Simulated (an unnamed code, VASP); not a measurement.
# Ca4In8Au4O: VASP beside the unnamed code, part 2 of 2

One calculation is typed for both programs; each brings its own data sets and cutoff. How far apart do they land? The structure shown is the end of the VASP relaxation below.

VASP 6.6.1 and the unnamed code.

So far: The starting structure; VASP: relaxation, PBEsol.

### Step 3. The unnamed code: single point, PBEsol

Level of this step: the unnamed code beside VASP: Kohn-Sham DFT, plane waves, PBEsol (unnamed code).

The unnamed code runs on its default PAW (the set named soft_2) files.

The same cell, functional, mesh and smearing now go to the unnamed code, which takes its cutoff from its data sets.

File input.yaml:

```yaml
crystal:
  lattice:
    - [2.24696052, -5.39422969, 0.0]
    - [4.49392104, 10.78845937, 0.0]
    - [0.0, 0.0, 7.65862155]
  atoms:
    - { symbol: Au, position: [0.78511821, 0.10917605, 0.24425497] }
    - { symbol: Au, position: [0.78289408, 0.60995567, 0.25223229] }
    - { symbol: Au, position: [0.23286318, 0.38556855, 0.77060892] }
    - { symbol: Au, position: [0.21404682, 0.88903499, 0.75113467] }
    - { symbol: In, position: [0.63377518, 0.17946122, 0.94377604] }
    - { symbol: In, position: [0.63973114, 0.6839576, 0.94787985] }
    - { symbol: In, position: [0.34994615, 0.31194054, 0.45578429] }
    - { symbol: In, position: [0.38254577, 0.82749163, 0.44958783] }
    - { symbol: In, position: [0.37858728, 0.31475021, 0.06697713] }
    - { symbol: In, position: [0.36131465, 0.81479519, 0.05534787] }
    - { symbol: In, position: [0.64439378, 0.18891654, 0.5462981] }
    - { symbol: In, position: [0.62150287, 0.67541955, 0.54835734] }
    - { symbol: Ca, position: [0.07531989, 0.46525749, 0.24194528] }
    - { symbol: Ca, position: [0.07389625, 0.96339699, 0.25361628] }
    - { symbol: Ca, position: [0.92503173, 0.03208673, 0.75256343] }
    - { symbol: Ca, position: [0.93546487, 0.53642301, 0.74785474] }
    - { symbol: O, position: [0.04506358, 0.48036421, 0.51725228] }
hamiltonian:
  xc: pbesol
  pseudopotentials: { kind: paw }
kpoints:
  mp_grid: { grid: [4, 2, 3] }
scf:
  occupations: { method: methfessel_paxton, width: 0.15 }
  n_extra_bands: 8
output:
  forces: true
  eigenvalues: true
```

Started as:

```
> dft run input.yaml --threads 8 --pin off --max-ram 18432MiB --backend cpu --events-out ev --progress --plain --runs-dir out
```

Numbers of over 12 decimals in the logs are rounded to 6 here.

What it wrote:

```text
scf.n_extra_bands = 8 over 113 filled bands (N_el = 226.0): the run solves 121 bands
Engine: dft, aarch64-unknown-linux-gnu
Pseudopotentials: kind: paw
Pseudopotential: Au, paw, valence charge 19, recommended cutoff 420 eV (normal), Au.paw
Pseudopotential: In, paw, valence charge 13, recommended cutoff 420 eV (normal), In.paw
Pseudopotential: Ca, paw, valence charge 10, recommended cutoff 420 eV (normal), Ca.paw
Pseudopotential: O, paw, valence charge 6, recommended cutoff 420 eV (normal), O.paw
Functional definition: PBEsol
  exchange = pbesol_x
  correlation = pbesol_c
Crystal: 17 atoms, lattice volume = 371.309 Å³
Basis set: ecut = 420 eV, 7251 PW (Γ), exchange–correlation on 80×160×108 points (8 copies of the dense FFT grid, shifted against one another)
Bands: 121, of which v1, the nominal top of the filled ones, is band 113 counted from 1 (112 counted from 0)
Symmetry: 1 space group operations
Space group: P1 (ITA 1), of the structure as read, at distance tolerance 7.2e-5 Å
k-points: 14 of 24 (time reversal used)
Non-local potential: Au, projectors of the file, l = 0: 3, l = 1: 2, l = 2: 2, l = 3: 1
Non-local potential: In, projectors of the file, l = 0: 2, l = 1: 2, l = 2: 2, l = 3: 2
Non-local potential: Ca, projectors of the file, l = 0: 3, l = 1: 2, l = 2: 2
Non-local potential: O, projectors of the file, l = 0: 2, l = 1: 2, l = 2: 1
PAW form: soft (Blöchl's): semilocal exchange-correlation on the pseudo side does not see the compensation charge
PAW frozen core: Au, regenerated for the run's functional, and the local potential with it (the file was generated under x = pbe(κ = 0.804, μ = 0.219515), c = pbe(β = 0.066725))
PAW frozen core: In, regenerated for the run's functional, and the local potential with it (the file was generated under x = pbe(κ = 0.804, μ = 0.219515), c = pbe(β = 0.066725))
PAW frozen core: Ca, regenerated for the run's functional, and the local potential with it (the file was generated under x = pbe(κ = 0.804, μ = 0.219515), c = pbe(β = 0.066725))
PAW frozen core: O, regenerated for the run's functional, and the local potential with it (the file was generated under x = pbe(κ = 0.804, μ = 0.219515), c = pbe(β = 0.066725))
PAW one-centre angular grid: Au, 590 points (default); XC on 64 Gauss nodes
PAW one-centre angular grid: In, 590 points (default); XC on 64 Gauss nodes
PAW one-centre angular grid: Ca, 110 points (default); XC on 64 Gauss nodes
PAW one-centre angular grid: O, 110 points (default); XC on 64 Gauss nodes
Initial density: superposition of atomic densities (neutral atoms: chi_scale 0, normalization atom), corrected by the library's trained network
Initial wavefunctions: pseudopotential atomic-orbital guess
Functional: x = pbesol(κ = 0.804, μ = 0.123457), c = pbesol(β = 0.046)
SCF iter   1: F=—  HF=-103976.400220 eV  |F-HF|=—  |Δ(HF+E_count)|=         —  Δρ=6.83e-3  dr2=1.81e-1  ethr=1.77e-3  ⟨swp⟩=6.6  Hψ=7053  notcnv=0
preconditioner: auto → Kerker (q_TF=auto, 2.512 Å⁻¹)  [metal: Δε(μ)=0.096 eV  Ē_g=12.367 eV  σ=0.150 eV  W_gap=0.44  n_scr=102 (ndim 8)  ℏωp=26.3 eV  f_vac=0.000  D(μ)=5.20/eV (n_scr^D=24)]
SCF iter   2: F=—  HF=-103976.367541 eV  |F-HF|=—  |Δ(HF+E_count)|=   3.27e-2  S|Δr|=    0.00e0  Δρ=2.81e-3  dr2=2.94e-2  ethr=8.00e-5  ⟨swp⟩=2.0  Hψ=3223  notcnv=0
SCF iter   3: F=—  HF=-103976.362655 eV  |F-HF|=—  |Δ(HF+E_count)|=   4.89e-3  S|Δr|=    0.00e0  Δρ=1.20e-3  dr2=9.24e-3  ethr=1.30e-5  ⟨swp⟩=2.0  Hψ=2799  notcnv=0
SCF iter   4: F=—  HF=-103976.361092 eV  |F-HF|=—  |Δ(HF+E_count)|=   1.56e-3  S|Δr|=    0.00e0  Δρ=6.33e-4  dr2=3.18e-3  ethr=4.09e-6  ⟨swp⟩=1.9  Hψ=1727  notcnv=0
SCF iter   5: F=—  HF=-103976.360366 eV  |F-HF|=—  |Δ(HF+E_count)|=   7.26e-4  S|Δr|=    0.00e0  Δρ=1.62e-4  dr2=3.01e-4  ethr=1.41e-6  ⟨swp⟩=2.0  Hψ=2162  notcnv=0
SCF iter   6: F=—  HF=-103976.360296 eV  |F-HF|=—  |Δ(HF+E_count)|=   7.02e-5  S|Δr|=    0.00e0  Δρ=4.73e-5  dr2=2.38e-5  ethr=1.33e-7  ⟨swp⟩=2.0  Hψ=2275  notcnv=0
SCF iter   7: F=—  HF=-103976.360330 eV  |F-HF|=—  |Δ(HF+E_count)|=   3.37e-5  S|Δr|=    0.00e0  Δρ=1.59e-5  dr2=2.02e-6  ethr=1.05e-8  ⟨swp⟩=2.1  Hψ=2878  notcnv=0
SCF iter   8: F=—  HF=-103976.360329 eV  |F-HF|=—  |Δ(HF+E_count)|=   2.74e-7  S|Δr|=    0.00e0  Δρ=4.35e-6  dr2=1.53e-7  ethr=8.92e-10  ⟨swp⟩=2.0  Hψ=2921  notcnv=0
SCF iter   9: F=-103976.360329 eV  HF=-103976.360329 eV  |F-HF|=1.09e-8  |Δ(HF+E_count)|=   1.71e-8  S|Δr|=    0.00e0  Δρ=1.47e-6  dr2=1.81e-8  ethr=4.42e-11  ⟨swp⟩=8.9  Hψ=8014  notcnv=0
SCF 1 converged in 9 iterations: F = -103976.360329 eV  dr2 = 1.81e-8
  greatest PAW one-centre occupation: 1.001 electrons in one spin orbital (limit 2), on the Au atom at site 0 (counted from 0), in its partial waves of l = 0
SCF converged after 9 iterations
Stability not checked: this state was not tested for a lower state beside it, because cold or Methfessel-Paxton smearing, or corrected tetrahedra, fill the levels in a way that the test cannot read (fill_not_monotonic; see scf.lower_state_search)
Free energy (F): -103976.360329 eV
Harris-Foulkes:  -103976.360329 eV  (|F-HF|=1.09e-8)
Internal energy: -103976.369719 eV  (E = F + TS)
E sigma→0 (E₀):  -103976.362677 eV
Entropy (-TS):   0.009390 eV (0.552 meV/atom)
Fermi energy:    12.211429 eV
Step filling:    the computed levels leave a gap of 0.0199 eV = 0.1 smearing widths at the electron count; against every level under it full and every level over it empty, smearing changes F+E_penalty+E_count by +8.406 meV and its σ→0 estimate by +6.058 meV
--- Per-component energies (eV) ---
  E_band       = -1865.404111
  E_kinetic    = 5661.311776
  E_local      = -21753.549487  (includes V_loc(G=0)·N_el)
  E_nonlocal   = 3548.492382
  E_hartree    = 8763.192047
  E_xc         = -3242.153373
  E_vxc        = -2688.004445  (∫ρ·V_xc dr)
  E_paw        = -74425.343040  (= ΣΔE_a)
  E_vpaw       = -4160.046229  (= ΣTr[D̂ρ^β])
  E_aug_tail   = 0.008045  (compensation charges beyond the density's cutoff)
  E_ewald      = -22531.963670
  E_core_change = 3.635602  (= ΣΔE_core)
  E_smearing   = 0.009390  (= −TS)
  E_closure    = -0.000000  (closes the sum)
  Σ components = -103976.360329   (vs F -103976.360329, Δ=0.00e0)
--- Forces (eV/Å), atoms counted from 1 ---
  atom   1  Au    -0.00035498    -0.01577406     0.01286356
  atom   2  Au    -0.01114615    -0.00899099    -0.02366425
  atom   3  Au     0.00679884     0.04290782     0.02304066
  atom   4  Au    -0.00875662    -0.00110564    -0.01647349
  atom   5  In     0.00378486     0.01023141    -0.01305760
  atom   6  In     0.00998676     0.00041621    -0.04456128
  atom   7  In    -0.00218938    -0.00963641    -0.01469059
  atom   8  In    -0.00531837    -0.00458388    -0.03426646
  atom   9  In     0.00701321     0.00196133     0.01320484
  atom  10  In    -0.00277090     0.00862131     0.01281855
  atom  11  In     0.01425390    -0.00868295     0.03544695
  atom  12  In    -0.02010537     0.00213342     0.02413478
  atom  13  Ca    -0.00711648    -0.00368120    -0.01025512
  atom  14  Ca     0.00207815    -0.01158339     0.02912046
  atom  15  Ca     0.00670165     0.00967191    -0.02024891
  atom  16  Ca    -0.00578832     0.01661812     0.02911374
  atom  17  O      0.01294070    -0.02850884    -0.00251849
  max |Σ_I F_I| component: 1.42e-5 eV/Å
--- Band table (eV; the first three rows and the last of 14) ---
  k-point 0: bands = [... 109 lower, 11.3340, 11.4970, 11.7335, 11.9257, 12.1846, 12.7730, 13.0001, 13.2298, ... 4 higher]
  k-point 1: bands = [... 109 lower, 11.0051, 11.3845, 11.5397, 11.9600, 12.0794, 12.2963, 12.9215, 13.6631, ... 4 higher]
  k-point 2: bands = [... 109 lower, 11.2503, 11.3759, 11.5563, 12.0812, 12.1550, 12.3358, 12.6942, 12.9573, ... 4 higher]
  k-point 13: bands = [... 109 lower, 11.0564, 11.5255, 11.7749, 12.5949, 12.7442, 13.0804, 13.2418, 13.6547, ... 4 higher]
```

Elapsed: 11 s, on 8 threads of Arm Neoverse V2, shared host; peak memory 2.1 GiB; 81 s of CPU time.

In the SCF lines HF is the Harris–Foulkes energy and dr2 the Hartree energy of the density residual, in eV; the loop may stop once dr2 is under the threshold and the program's other checks hold. Hψ counts applications of the Hamiltonian.

### Step 4. Comparison

Known differences besides the potentials themselves: the data sets hold 226 valence electrons in the unnamed code (default PAW (the set named soft_2) files) and 106 in VASP; the cutoff is 420 eV in the unnamed code and 400 eV in VASP (PREC = Normal, projectors in real space); the unnamed code makes its cores anew for this functional, VASP keeps those of its PBE data sets. Total energies have different zeros and are not compared.

At this near-relaxed geometry the largest component of a force difference is 41 meV/Å. VASP's last cycles still show a density residual of 4e-03, so its state may not be settled.

### Step 5. Further runs

Further runs change the set-up of one program: the unnamed code's method, potentials or start, or VASP's data sets, cutoff or form of LDA. The table gives the unnamed code less VASP for each quantity, since a change that brings one quantity closer may part another.

```csv
run,r.m.s. force difference (meV/Å)
as above,14
cores kept as stored,14
The unnamed code's larger PAW set (cutoff 900 eV),14
```

Wall times of the further runs, in the table's order: the unnamed code 11 s and the unnamed code 65 s, on 8 threads of Arm Neoverse V2, shared host.

### Step 6. Results

```
r.m.s. force difference (single point, PBEsol) : 14 meV/Å
```

**Reading.** The r.m.s. force difference is 14 meV/Å (single point, PBEsol), beyond the 12 meV/Å picked in this series as the mark of a large difference. For single point, PBEsol, no further run moves any of the tabulated differences by more than a quarter of its size. 1 further run of this series is not shown here. How closely two codes agree says nothing of how well the functional describes the real material.

[Lines on the potential files, build, host, timing and source positions are cut from VASP's logs without a mark.]

[Logs are printed without paths, hosts, clocks, repeated set-up lines and the standing remarks that a program may print on its own settings, such as how far it seeks lower states.]

[Hosts, paths, dates, database ids (printed as entryN), source tags and the programs' standing remarks are cut or masked in the printed files.]
